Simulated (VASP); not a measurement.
# Li3Au (P1) in VASP: further runs, part 2 of 2

VASP 6.6.1. The steps go on from the part before.

## 3. Single point, r2SCAN

The input, POSCAR:

```
Li3Au
1.0
   -2.0191800000      1.9744500000      3.7722500000
    2.0844200000     -2.0944300000      3.8709700000
    1.9877300000      2.0629700000     -3.8362000000
Li Au
3 1
Direct
    0.7121950025      0.2559538029      0.5140838742
    0.2941800000      0.7614000000      0.5547700000
    0.5225000000      0.5112300000      0.0164400000
    0.9750100000      0.9697700000      0.9578400000
```

The input, INCAR.step1:

```
PREC = Accurate ; ENCUT = 520
ISMEAR = -1 ; SIGMA = 0.1
LREAL = False ; LASPH = True
NELM = 80 ; NBANDS = 18
GGA = PE ; ALGO = Normal
EDIFF = 1E-4 ; LWAVE = True
LCHARG = False
```

The input, INCAR.step2:

```
PREC = Accurate ; ENCUT = 520
EDIFF = 1E-7 ; ISMEAR = -1
SIGMA = 0.1 ; LREAL = False
LASPH = True ; NELM = 80
ALGO = Normal ; ISIF = 2
LWAVE = False ; LCHARG = False
METAGGA = R2SCAN ; LMIXTAU = True
NBANDS = 18 ; ISTART = 1
```

The input, KPOINTS:

```
regular mesh
0
Gamma
  5 4 6
```

Potentials or basis: VASP PAW PBE potentials, release 64 (Li_sv, Au).

Started as:

```sh
cat potpaw_PBE.64/Li_sv/POTCAR potpaw_PBE.64/Au/POTCAR > POTCAR
cp INCAR.step1 INCAR
mpirun -np 1 vasp_std > vasp.out
cp INCAR.step2 INCAR
mpirun -np 1 vasp_std > vasp.out
```

OUTCAR:

```text
PREC = Accurate
   ENCUT = 520
   EDIFF = 1E-7
   ISMEAR = -1
   LREAL = False
   LASPH = True
   NELM = 80
   ISIF = 2
   METAGGA = R2SCAN
   ISTART = 1

 ion  position               nearest neighbor table
   1  0.712  0.256  0.514-   3 2.53   4 2.67   4 2.74   4 2.76   4 3.01
   2  0.294  0.761  0.555-   4 2.53   4 2.71   4 2.96   4 2.98
   3  0.523  0.511  0.016-   1 2.53   4 2.68   4 2.88   4 2.91   4 3.01
   4  0.975  0.970  0.958-   2 2.53   1 2.67   3 2.68   2 2.71   1 2.74   1 2.76   3 2.88   3 2.91
                             2 2.96   2 2.98   1 3.01   3 3.01

  LATTYP: Found a triclinic cell.
 ALAT       =     4.0380489053
 B/A-ratio  =     1.4090903392
 C/A-ratio  =     1.2060013554
 COS(alpha) =     0.0029102514
 COS(beta)  =     0.4459322557
 COS(gamma) =     0.6984788288

  Lattice vectors:

 A1 = (  -0.0314500000,   4.0374200000,  -0.0639500000)
 A2 = (   4.0407000000,   4.0059600000,  -0.0291800000)
 A3 = (  -2.0844200000,   2.0944300000,  -3.8709700000)

Analysis of symmetry for initial positions (statically):
=====================================================================
 Subroutine PRICEL returns:
 Original cell was already a primitive cell.

 Routine SETGRP: Setting up the symmetry group for a
 triclinic supercell.

 Subroutine GETGRP returns: Found  1 space group operations
 (whereof  1 operations were pure point group operations)
 out of a pool of  2 trial point group operations.

The static configuration has the point symmetry C_1 .

Analysis of symmetry for dynamics (positions and initial velocities):
=====================================================================
 Subroutine PRICEL returns:
 Original cell was already a primitive cell.

 Routine SETGRP: Setting up the symmetry group for a
 triclinic supercell.

 Subroutine GETGRP returns: Found  1 space group operations
 (whereof  1 operations were pure point group operations)
 out of a pool of  2 trial point group operations.

The dynamic configuration has the point symmetry C_1 .

 Subroutine INISYM returns: Found  1 space group operations
 (whereof  1 operations are pure point group operations),
 and found     1 'primitive' translations

----------------------------------------------------------------------------------------

                                     Primitive cell

  volume of cell :      62.8072

  direct lattice vectors                    reciprocal lattice vectors
    -2.019180000  1.974450000  3.772250000     0.000779487  0.249823345  0.134749877
     2.084420000 -2.094430000  3.870970000     0.244501157  0.003944834  0.128809853
     1.987730000  2.062970000 -3.836200000     0.247483725  0.249639343  0.001806292

  length of vectors
     4.712261743  4.869892453  4.787833144     0.283848270  0.276384435  0.351527038

  position of ions in fractional coordinates (direct lattice)
     0.712195003  0.255953803  0.514083874
     0.294180000  0.761400000  0.554770000
     0.522500000  0.511230000  0.016440000
     0.975010000  0.969770000  0.957840000

  ion indices of the primitive-cell ions
   primitive index   ion index
                 1           1
                 2           2
                 3           3
                 4           4

----------------------------------------------------------------------------------------

 KPOINTS: regular mesh

Automatic generation of k-mesh.
 Grid dimensions read from file:
 generate k-points for:    5    4    6

 Generating k-lattice:

  Cartesian coordinates                     Fractional coordinates (reciprocal lattice)
     0.000155897  0.049964669  0.026949975     0.200000000  0.000000000  0.000000000
     0.061125289  0.000986208  0.032202463     0.000000000  0.250000000  0.000000000
     0.041247287  0.041606557  0.000301049    -0.000000000 -0.000000000  0.166666667

  Length of vectors
     0.056769654  0.069096109  0.058587840

  Shift w.r.t. Gamma in fractional coordinates (k-lattice)
     0.000000000  0.000000000  0.000000000

 Subroutine IBZKPT returns following result:
 ===========================================

 Found     62 irreducible k-points:

 Following reciprocal coordinates:
            Coordinates               Weight
  0.000000  0.000000  0.000000      1.000000
  0.200000  0.000000  0.000000      2.000000
  0.400000 -0.000000  0.000000      2.000000
  0.000000  0.250000  0.000000      2.000000
  0.200000  0.250000  0.000000      2.000000
  0.400000  0.250000  0.000000      2.000000
[... 16 lines left out ...]
  0.200000  0.500000  0.166667      2.000000
  0.400000  0.500000  0.166667      2.000000
 [... further k-points ...]
   k-points           NKPTS =     62   k-points in BZ     NKDIM =     62   number of bands    NBANDS=     18
   number of dos      NEDOS =    301   number of ions     NIONS =      4
   total plane-waves  NPLWV =  46656
   dimension x,y,z NGX =    36 NGY =   36 NGZ =   36
   dimension x,y,z NGXF=    72 NGYF=   72 NGZF=   72
   ions per type =               3   1
   NGX,Y,Z   is equivalent  to a cutoff of  12.70, 12.29, 12.50 a.u.
   NGXF,Y,Z  is equivalent  to a cutoff of  25.40, 24.58, 25.00 a.u.
 SYSTEM =  unknown system
   PREC   = accura    normal or accurate (medium, high low for compatibility)
   ISTART =      1    job   : 0-new  1-cont  2-samecut
   ICHARG =      0    charge: 1-file 2-atom 10-const
   ISPIN  =      1    spin polarized calculation?
   LNONCOLLINEAR =      F non collinear calculations
   LSORBIT =      F    spin-orbit coupling
   LASPH  =      T    aspherical Exc in radial PAW
   ENCUT  =  520.0 eV  38.22 Ry    6.18 a.u.   8.76  9.05  8.90*2*pi/ulx,y,z
   NELM   =     80;   NELMIN=  2; NELMDL=  0     # of ELM steps
   EDIFF  = 0.1E-06   stopping-criterion for ELM
   LREAL  =      F    real-space projection
   EDIFFG = 0.1E-05   stopping-criterion for IOM
   NSW    =      0    number of steps for IOM
   IBRION =     -1    ionic relax: 0-MD 1-quasi-New 2-CG
   NFREE  =      0    steps in history (QN), initial steepest desc. (CG)
   ISIF   =      2    stress and relaxation
   ISYM   =      2    0-nonsym 1-usesym 2-fastsym
   POTIM  = 0.5000    time-step for ionic-motion
   TEBEG  =    0.0;   TEEND  =   0.0 temperature during run
   PSTRESS=    0.0 pullay stress
   NELECT =      20.0000    total number of electrons
   NUPDOWN=      -1.0000    fix difference up-down
   EMIN   =  10.00;   EMAX   =-10.00  energy-range for DOS
   EFERMI =   0.00;   METHOD = LEGACY
   ISMEAR =    -1;   SIGMA  =   0.10  broadening in eV -4-tet -1-fermi 0-gaus
   EFERMI_NEDOS =   21; number of points for ismear=-14 and -15
   IALGO  =     38    algorithm
   IMIX   =      4    mixing-type and parameters
     AMIX     =   0.40;   BMIX     =  1.00
     AMIX_MAG =   1.60;   BMIX_MAG =  1.00
  volume/ion in A,a.u.               =      15.70       105.96
  Fermi-wavevector in a.u.,A,eV,Ry     =   1.117931  2.112584 17.004158  1.249770
  Thomas-Fermi vector in A             =   2.254558
   LORBIT       =      0    0 simple, 1 ext, 2 COOP (PROOUT), +10 PAW based schemes
   METAGGA = R2SCAN    functional components
   LHFCALC =     F    Hartree Fock is set to
   AEXX    =    0.0000 exact exchange contribution
   IVDW    =     0    specifies the selected vdW correction
   LEPSILON=     F    determine dielectric tensor
   LRPA    =     F    only Hartree local field effects (RPA)
 non-spin polarized calculation
  energy-cutoff  :      520.00
  volume of cell :       62.81
 maximum number of plane-waves:      1704
   NGX = 17   NGY = 19   NGZ = 17

 number of electron      19.9999999 magnetization

 Free energy of the ion-electron system (eV)
  ---------------------------------------------------
  ext. energy  EPLUGINS =         0.00000000
  ---------------------------------------------------
  free energy    TOTEN  =       -59.18187986 eV

  energy without entropy =      -59.13485324  energy(sigma->0) =      -59.15836655

 E-fermi :   3.5240     XC(G=0):  -9.7339

 val. band max:        3.5059479505   @ k =   0.2000   0.0000   0.3333
 cond. band min:       3.5424859551   @ k =   0.4000   0.5000   0.3333
 fundamental gap:      0.0365380046
 Fermi energy:         3.5240021565

 k-point     1 :       0.0000    0.0000    0.0000
  band No.  band energies     occupation
      1     -44.3251      2.00000
      2     -44.1003      2.00000
      3     -44.0536      2.00000
      4      -2.8148      2.00000
      5      -1.3070      2.00000
      6      -1.1167      2.00000
[... 10 lines left out ...]
     17      11.6052      0.00000
     18      13.6475      0.00000
[... 466 lines left out ...]
      2     -44.0973      2.00000
      3     -44.0587      2.00000
      4      -1.4251      2.00000
      5      -1.1577      2.00000
      6      -0.9421      2.00000
[... 10 lines left out ...]
     17      13.9022      0.00000
     18      15.9963      0.00000

 [... further k-points ...]
[... 5 lines left out ...]
  --------------------------------------------------------------------------------------
  -------------------------------------------------------------------------------------
  Total       -0.0387010      0.0412808     -0.4407203      0.1448108      0.1402265     -0.4134904
  in kB       -0.9872419      1.0530508    -11.2425406      3.6940471      3.5771030    -10.5479207
  external PRESSURE =      -3.7255772 kB  Pullay stress =       0.0000000 kB

 VOLUME and BASIS-vectors are now :
 -----------------------------------------------------------------------------
  energy-cutoff  :      520.00
  volume of cell :       62.81
      direct lattice vectors                 reciprocal lattice vectors
    -2.019180000  1.974450000  3.772250000     0.000779487  0.249823345  0.134749877
     2.084420000 -2.094430000  3.870970000     0.244501157  0.003944834  0.128809853
     1.987730000  2.062970000 -3.836200000     0.247483725  0.249639343  0.001806292

 POSITION                                       TOTAL-FORCE (eV/Angst)
 -----------------------------------------------------------------------------------
      0.11733      1.93066      1.70524        -0.352045      0.311603      0.408229
      2.09581      0.13062      1.92887         0.000182     -0.606449     -0.051721
      0.04327     -0.00517      3.88689         0.058882     -0.055878     -0.418803
      1.95661      1.86999      3.75747         0.292981      0.350724      0.062295
 -----------------------------------------------------------------------------------
    total drift:                               -0.022877      0.029855     -0.017645

  FREE ENERGIE OF THE ION-ELECTRON SYSTEM (eV)
  ---------------------------------------------------
  free  energy   TOTEN  =       -59.1818798599 eV

  energy  without entropy=      -59.1348532357  energy(sigma->0) =      -59.15836655
```

It took 4.8 min on 1 thread of Intel Xeon Platinum 8488C (Sapphire Rapids), shared host; peak memory 0.25 GiB.

What came out:

- Free energy: -59.1819 eV
- Largest force: 0.623 eV/Å
- Band gap on the k mesh: zero (band 10 reaches 6.14 eV, above the bottom of band 11 at 3.03 eV)

Forces in eV/Å, atoms in the order of the input:
```
Li  -0.352  0.312  0.408
Li   0.000 -0.606 -0.052
Li   0.059 -0.056 -0.419
Au   0.293  0.351  0.062
```

Caveat: the k points lie up to 0.43 Å⁻¹ apart; the cutoff is under 1.25 times the usual one of these potentials, so pressure, stress and relaxed cells hold a basis-set (Pulay) error; the PAW data sets were made with another functional, which shifts forces and pressure a little; spin-orbit coupling is left out, which moves the levels of the heavy elements.

## 4. Single point, r2SCAN

This run uses another cell than the first one, of 15.78 Å³/atom, 1.005 times its volume.

The input, POSCAR:

```
Li3Au
1.0
   -2.0225397067      1.9777352806      3.7785266339
    2.0878882593     -2.0979149149      3.8774108937
    1.9910373771      2.0664025687     -3.8425830401
Li Au
3 1
Direct
    0.7148900000      0.2585300000      0.5141200000
    0.2941800000      0.7614000000      0.5547700000
    0.5225000000      0.5112300000      0.0164400000
    0.9750100000      0.9697700000      0.9578400000
```

The input, INCAR.step1:

```
SYSTEM = Li3Au
PREC = Accurate
ENCUT = 520
ISMEAR = -1
SIGMA = 0.1
LREAL = .False.
LASPH = .True.
NELM = 60
NBANDS = 18
GGA = PE
ALGO = Normal
EDIFF = 1E-4
LWAVE = .True.
LCHARG = .False.
```

The input, INCAR.step2:

```
SYSTEM = Li3Au
PREC = Accurate
ENCUT = 520
EDIFF = 1E-7
ISMEAR = -1
SIGMA = 0.1
LREAL = .False.
LASPH = .True.
NELM = 60
ALGO = Normal
ISIF = 2
LWAVE = .False.
LCHARG = .False.
METAGGA = R2SCAN
LMIXTAU = .True.
NBANDS = 18
ISTART = 1
```

The input, KPOINTS:

```
Automatic mesh
0
Gamma
  5 4 6
  0 0 0
```

Started as:

```sh
cat potpaw_PBE.64/Li_sv/POTCAR potpaw_PBE.64/Au/POTCAR > POTCAR
cp INCAR.step1 INCAR
mpirun -np 1 vasp_std > vasp.out
cp INCAR.step2 INCAR
mpirun -np 1 vasp_std > vasp.out
```

It took 4.9 min on 1 thread of Intel Xeon Platinum 8488C (Sapphire Rapids), shared host; peak memory 0.25 GiB.

It converged, with:

- Free energy: -59.1890 eV
- Largest force: 0.597 eV/Å
- Band gap on the k mesh: zero (band 10 reaches 6.10 eV, above the bottom of band 11 at 3.00 eV)

Forces in eV/Å, atoms in the order of the input:
```
Li  -0.347  0.301  0.335
Li  -0.001 -0.596 -0.038
Li   0.057 -0.055 -0.386
Au   0.290  0.350  0.089
```

Levels at points of the mesh, in eV from the Fermi level:
```csv
k point,band 6,band 7,band 8,band 9,band 10,band 11,band 12,band 13,band 14,band 15
"(0.00, 0.00, 0.00)",-4.62,-4.54,-4.47,-4.21,2.60,4.18,4.32,4.97,5.78,6.14
"(0.00, 0.50, 0.00)",-4.51,-4.39,-4.25,-3.56,-2.12,2.11,3.05,4.74,6.43,8.65
"(0.00, 0.00, 0.50)",-4.49,-4.27,-3.94,-2.68,-0.84,-0.48,-0.03,3.49,6.00,7.67
"(0.00, 0.50, 0.50)",-4.59,-4.30,-4.23,-3.56,-2.14,1.61,3.71,5.11,6.03,8.40
```

Caveat: the k points lie up to 0.43 Å⁻¹ apart; the cutoff is under 1.25 times the usual one of these potentials, so pressure, stress and relaxed cells hold a basis-set (Pulay) error; the PAW data sets were made with another functional, which shifts forces and pressure a little; spin-orbit coupling is left out, which moves the levels of the heavy elements.
